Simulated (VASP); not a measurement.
# NaI (Fm-3m) in VASP: single point with HSE06

Aim: the single point of NaI with HSE06.

Everything below comes from runs of VASP 6.6.1. Logs are shortened: lines on timing, memory, paths and dates and some standing lists are left out, and cuts for length are marked.

## (1) The cell of the first run

It takes space group Fm-3m (No. 225, cubic). The conventional cell has a = 6.473 Å, b = 6.473 Å, c = 6.473 Å, α = 90.00°, β = 90.00°, γ = 90.00°. I (site symmetry m-3m) has 6 Na at 3.24 Å within 4.3 Å. Na (site symmetry m-3m) has 6 I at 3.24 Å within 4.3 Å.

## (2) Single point, HSE06

File POSCAR:

```
NaI
1.0
    0.0000000000      3.2364000000      3.2364000000
    3.2364000000      0.0000000000      3.2364000000
    3.2364000000      3.2364000000      0.0000000000
I Na
1 1
Direct
    0.5000000000      0.5000000000      0.5000000000
    0.0000000000      0.0000000000      0.0000000000
```

File INCAR.step1:

```
  PREC = Accurate
  ENCUT = 520
  EDIFF = 1E-5
  ISMEAR = 0
  SIGMA = 0.01
  LREAL = F
  LASPH = T
  NELM = 80
  ALGO = Normal
  ISIF = 2
  LWAVE = T
  LCHARG = F
  NBANDS = 14
  GGA = PE
  LUSENCCL = F
```

File INCAR.step2:

```
  PREC = Accurate
  ENCUT = 520
  EDIFF = 1E-6
  ISMEAR = 0
  SIGMA = 0.01
  LREAL = F
  LASPH = T
  NELM = 80
  ALGO = Normal
  ISIF = 2
  LWAVE = F
  LCHARG = F
  GGA = PE
  LHFCALC = T
  HFSCREEN = 0.2079
  PRECFOCK = Normal
  NBANDS = 14
  ISTART = 1
  LUSENCCL = F
```

File KPOINTS:

```
Automatic mesh
0
Gamma
  5 5 5
```

Potentials or basis: VASP PAW PBE potentials, release 64 (I, Na_pv).

Command:

```
cat potpaw_PBE.64/I/POTCAR potpaw_PBE.64/Na_pv/POTCAR > POTCAR
cp INCAR.step1 INCAR
mpirun -np 1 vasp_std > vasp.out
cp INCAR.step2 INCAR
mpirun -np 1 vasp_std > vasp.out
```

OUTCAR:

```text
PREC = Accurate
   ENCUT = 520
   EDIFF = 1E-6
   ISMEAR = 0
   LREAL = F
   LASPH = T
   NELM = 80
   ISIF = 2
   GGA = PE
   LHFCALC = T
   HFSCREEN = 0.2079
   PRECFOCK = Normal
   ISTART = 1

 ion  position               nearest neighbor table
   1  0.500  0.500  0.500-
   2  0.000  0.000  0.000-

  LATTYP: Found a face centered cubic cell.
 ALAT       =     6.4728000000

  Lattice vectors:

 A1 = (   0.0000000000,   3.2364000000,   3.2364000000)
 A2 = (   3.2364000000,   0.0000000000,   3.2364000000)
 A3 = (   3.2364000000,   3.2364000000,   0.0000000000)

Analysis of symmetry for initial positions (statically):
=====================================================================
 Subroutine PRICEL returns:
 Original cell was already a primitive cell.

 Routine SETGRP: Setting up the symmetry group for a
 face centered cubic supercell.

 Subroutine GETGRP returns: Found 48 space group operations
 (whereof 48 operations were pure point group operations)
 out of a pool of 48 trial point group operations.

The static configuration has the point symmetry O_h .

Analysis of symmetry for dynamics (positions and initial velocities):
=====================================================================
 Subroutine PRICEL returns:
 Original cell was already a primitive cell.

 Routine SETGRP: Setting up the symmetry group for a
 face centered cubic supercell.

 Subroutine GETGRP returns: Found 48 space group operations
 (whereof 48 operations were pure point group operations)
 out of a pool of 48 trial point group operations.

The dynamic configuration has the point symmetry O_h .

 Subroutine INISYM returns: Found 48 space group operations
 (whereof 48 operations are pure point group operations),
 and found     1 'primitive' translations

----------------------------------------------------------------------------------------

                                     Primitive cell

  volume of cell :      67.7980

  direct lattice vectors                    reciprocal lattice vectors
     0.000000000  3.236400000  3.236400000    -0.154492646  0.154492646  0.154492646
     3.236400000  0.000000000  3.236400000     0.154492646 -0.154492646  0.154492646
     3.236400000  3.236400000  0.000000000     0.154492646  0.154492646 -0.154492646

  length of vectors
     4.576960773  4.576960773  4.576960773     0.267589113  0.267589113  0.267589113

  position of ions in fractional coordinates (direct lattice)
[... 83 lines left out ...]
     AMIX     =   0.40;   BMIX     =  1.00
     AMIX_MAG =   1.60;   BMIX_MAG =  1.00
  volume/ion in A,a.u.               =      33.90       228.76
  Fermi-wavevector in a.u.,A,eV,Ry     =   0.967636  1.828567 12.739397  0.936319
  Thomas-Fermi vector in A             =   2.097538
   LORBIT       =      0    0 simple, 1 ext, 2 COOP (PROOUT), +10 PAW based schemes
   GGA     = PE    functional components
   LHFCALC =     T    Hartree Fock is set to
   PRECFOCK=normal    Normal, Fast or Accurate (Low or Medium for compatibility)
   ENCUT4O =  -1.0   cutoff for four orbital integrals eV
   NKREDX  =     1    reduce k-point grid by
   NKREDY  =     1    reduce k-point grid by
   NKREDZ  =     1    reduce k-point grid by
   AEXX    =    0.2500 exact exchange contribution
   HFSCREEN=    0.2079 screening length (either q_TF or 0.3 A-1)
   HFSCREENC=   0.2079 screening length for correlation (either q_TF or 0.3 A-1)
   ENCUTFOCK=  -1.0 apply spherical cutoff to Coloumb kernel
   IVDW    =     0    specifies the selected vdW correction
   LEPSILON=     F    determine dielectric tensor
   LRPA    =     F    only Hartree local field effects (RPA)
 non-spin polarized calculation
 Gauss-broadening in eV      SIGMA  =   0.01
  energy-cutoff  :      520.00
  volume of cell :       67.80
 maximum number of plane-waves:      1849
 NGX is ok and might be reduce to    36
  NGX = 28; NGY = 28; NGZ = 28

 number of electron      13.9999993 magnetization

 Free energy of the ion-electron system (eV)
  ---------------------------------------------------
  ext. energy  EPLUGINS =         0.00000000
  ---------------------------------------------------
  free energy    TOTEN  =        -6.25981820 eV

  energy without entropy =       -6.25981820  energy(sigma->0) =       -6.25981820

 E-fermi :   0.1597     XC(G=0):  -6.4595

 val. band max:        0.0939770672   @ k =   0.0000   0.0000   0.0000
 cond. band min:       4.7453532883   @ k =   0.0000   0.0000   0.0000
 fundamental gap:      4.6513762211
 Fermi energy:         0.1596622628

 k-point     1 :       0.0000    0.0000    0.0000
  band No.  band energies     occupation
      1     -24.6971      2.00000
      2     -24.6971      2.00000
      3     -24.6971      2.00000
      4     -11.8688      2.00000
      5       0.0940      2.00000
      6       0.0940      2.00000
      7       0.0940      2.00000
      8       4.7454      0.00000
      9       9.1038      0.00000
     10       9.1038      0.00000
     11       9.1038      0.00000
     12      11.0442      0.00000
     13      11.0442      0.00000
     14      11.6239      0.00000
[... 139 lines left out ...]
      1     -24.7005      2.00000
      2     -24.6993      2.00000
      3     -24.6982      2.00000
      4     -11.4421      2.00000
      5      -1.6753      2.00000
      6      -1.1387      2.00000
      7      -0.6600      2.00000
      8       7.0186      0.00000
      9       8.0531      0.00000
     10       8.3969      0.00000
     11      10.2255      0.00000
     12      12.2931      0.00000
     13      12.7383      0.00000
     14      15.0732      0.00000

------------------------ aborting loop because EDIFF is reached ----------------------------------------

  FORCE on cell =-STRESS in cart. coord.  units (eV):
  Direction    XX          YY          ZZ          XY          YZ          ZX
  --------------------------------------------------------------------------------------
  -------------------------------------------------------------------------------------
  Total        0.0539503      0.0539503      0.0539503      0.0000000     -0.0000000     -0.0000000
  in kB        1.2749351      1.2749351      1.2749351      0.0000000     -0.0000000     -0.0000000
  external PRESSURE =       1.2749351 kB  Pullay stress =       0.0000000 kB

 VOLUME and BASIS-vectors are now :
 -----------------------------------------------------------------------------
  energy-cutoff  :      520.00
  volume of cell :       67.80
      direct lattice vectors                 reciprocal lattice vectors
     0.000000000  3.236400000  3.236400000    -0.154492646  0.154492646  0.154492646
     3.236400000  0.000000000  3.236400000     0.154492646 -0.154492646  0.154492646
     3.236400000  3.236400000  0.000000000     0.154492646  0.154492646 -0.154492646

 POSITION                                       TOTAL-FORCE (eV/Angst)
 -----------------------------------------------------------------------------------
      3.23640      3.23640      3.23640         0.000000      0.000000      0.000000
      0.00000      0.00000      0.00000         0.000000     -0.000000     -0.000000
 -----------------------------------------------------------------------------------
    total drift:                               -0.000000     -0.000000      0.000000

  FREE ENERGIE OF THE ION-ELECTRON SYSTEM (eV)
  ---------------------------------------------------
  free  energy   TOTEN  =        -6.2598181955 eV

  energy  without entropy=       -6.2598181955  energy(sigma->0) =       -6.25981820
```

Wall time 10 min (1 × NVIDIA H100 80GB with 1 thread of AMD EPYC 7R13 (Zen 3), shared host); peak memory 1.2 GiB.

What came out:

- Free energy: -6.2598 eV
- Pressure: 0.1 GPa
- Band gap on the k mesh: 4.65 eV

Levels at points of the mesh, in eV from the valence-band top:
| k point | band 3 | band 4 | band 5 | band 6 | band 7 | band 8 | band 9 | band 10 | band 11 | band 12 |
| --- | --- | --- | --- | --- | --- | --- | --- | --- | --- | --- |
| (0.00, 0.00, 0.00) | -24.79 | -11.96 | 0.00 | 0.00 | 0.00 | 4.65 | 9.01 | 9.01 | 9.01 | 10.95 |

Caveat: the PAW data sets were made with another functional, which shifts forces and pressure a little; spin-orbit coupling is left out, which moves the levels of the heavy elements.
